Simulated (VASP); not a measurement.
Set up this calculation in VASP 6.6.1, as the native input.

* Task: single point
* Functional: PBE
* Dispersion: D4
* Potentials or basis: VASP PAW PBE potentials, release 64 (Si)
* Cutoff: 520 eV
* k mesh: 8 × 8 × 8
* Occupations: fermi-dirac, width 0.05 eV
* Spin: no spin polarisation
* Dipole correction: no
* Further INCAR settings: ALGO = Normal; EDIFF = 1e-06; NBANDS = 11

The structure of Si lies in POSCAR:

```
Si
1.0
    0.0000000000      2.7218511865      2.7218511865
    2.7218511865      0.0000000000      2.7218511865
    2.7218511865      2.7218511865      0.0000000000
Si
2
Direct
    0.5000000000      0.5000000000      0.5000000000
    0.7500000000      0.7500000000      0.7500000000
```

One way to write it, as run:

INCAR

```
SYSTEM = Si
ALGO     = Normal         ! electronic algorithm
EDIFF    = 1E-6           ! SCF threshold, eV
ENCUT    = 520            ! plane-wave cutoff, eV
GGA      = PE             ! functional
ISIF     = 2              ! what is computed and relaxed
ISMEAR   = -1             ! smearing method
IVDW     = 13             ! dispersion correction
LASPH    = .True.         ! aspherical terms in the spheres
LCHARG   = .True.         ! write CHGCAR
LELF     = .True.         ! ELF
LREAL    = .False.        ! projectors in reciprocal space
LVHAR    = .True.       
LWAVE    = .False.        ! write WAVECAR
NBANDS   = 11             ! bands
NELM     = 80             ! most SCF steps
PREC     = Accurate       ! precision mode
SIGMA    = 0.05           ! smearing width, eV
```

KPOINTS

```
k-points
0
Gamma
  8 8 8
  0 0 0
```

Potentials or basis: VASP PAW PBE potentials, release 64 (Si).

Launch:

```bash
$ cat potpaw_PBE.64/Si/POTCAR > POTCAR
$ mpirun -np 1 vasp_std > vasp.out
```

It gave:

```
Pressure                   : -1.3 GPa
Band gap on the k mesh     : 0.63 eV, indirect (least direct gap 2.56 eV)
Dispersion energy per atom : -0.329 eV
```

Wall time 5.8 s on 1 thread of Intel(R) Xeon(R) 6975P-C (Granite Rapids), with other jobs on the host, peak memory 0.16 GiB.
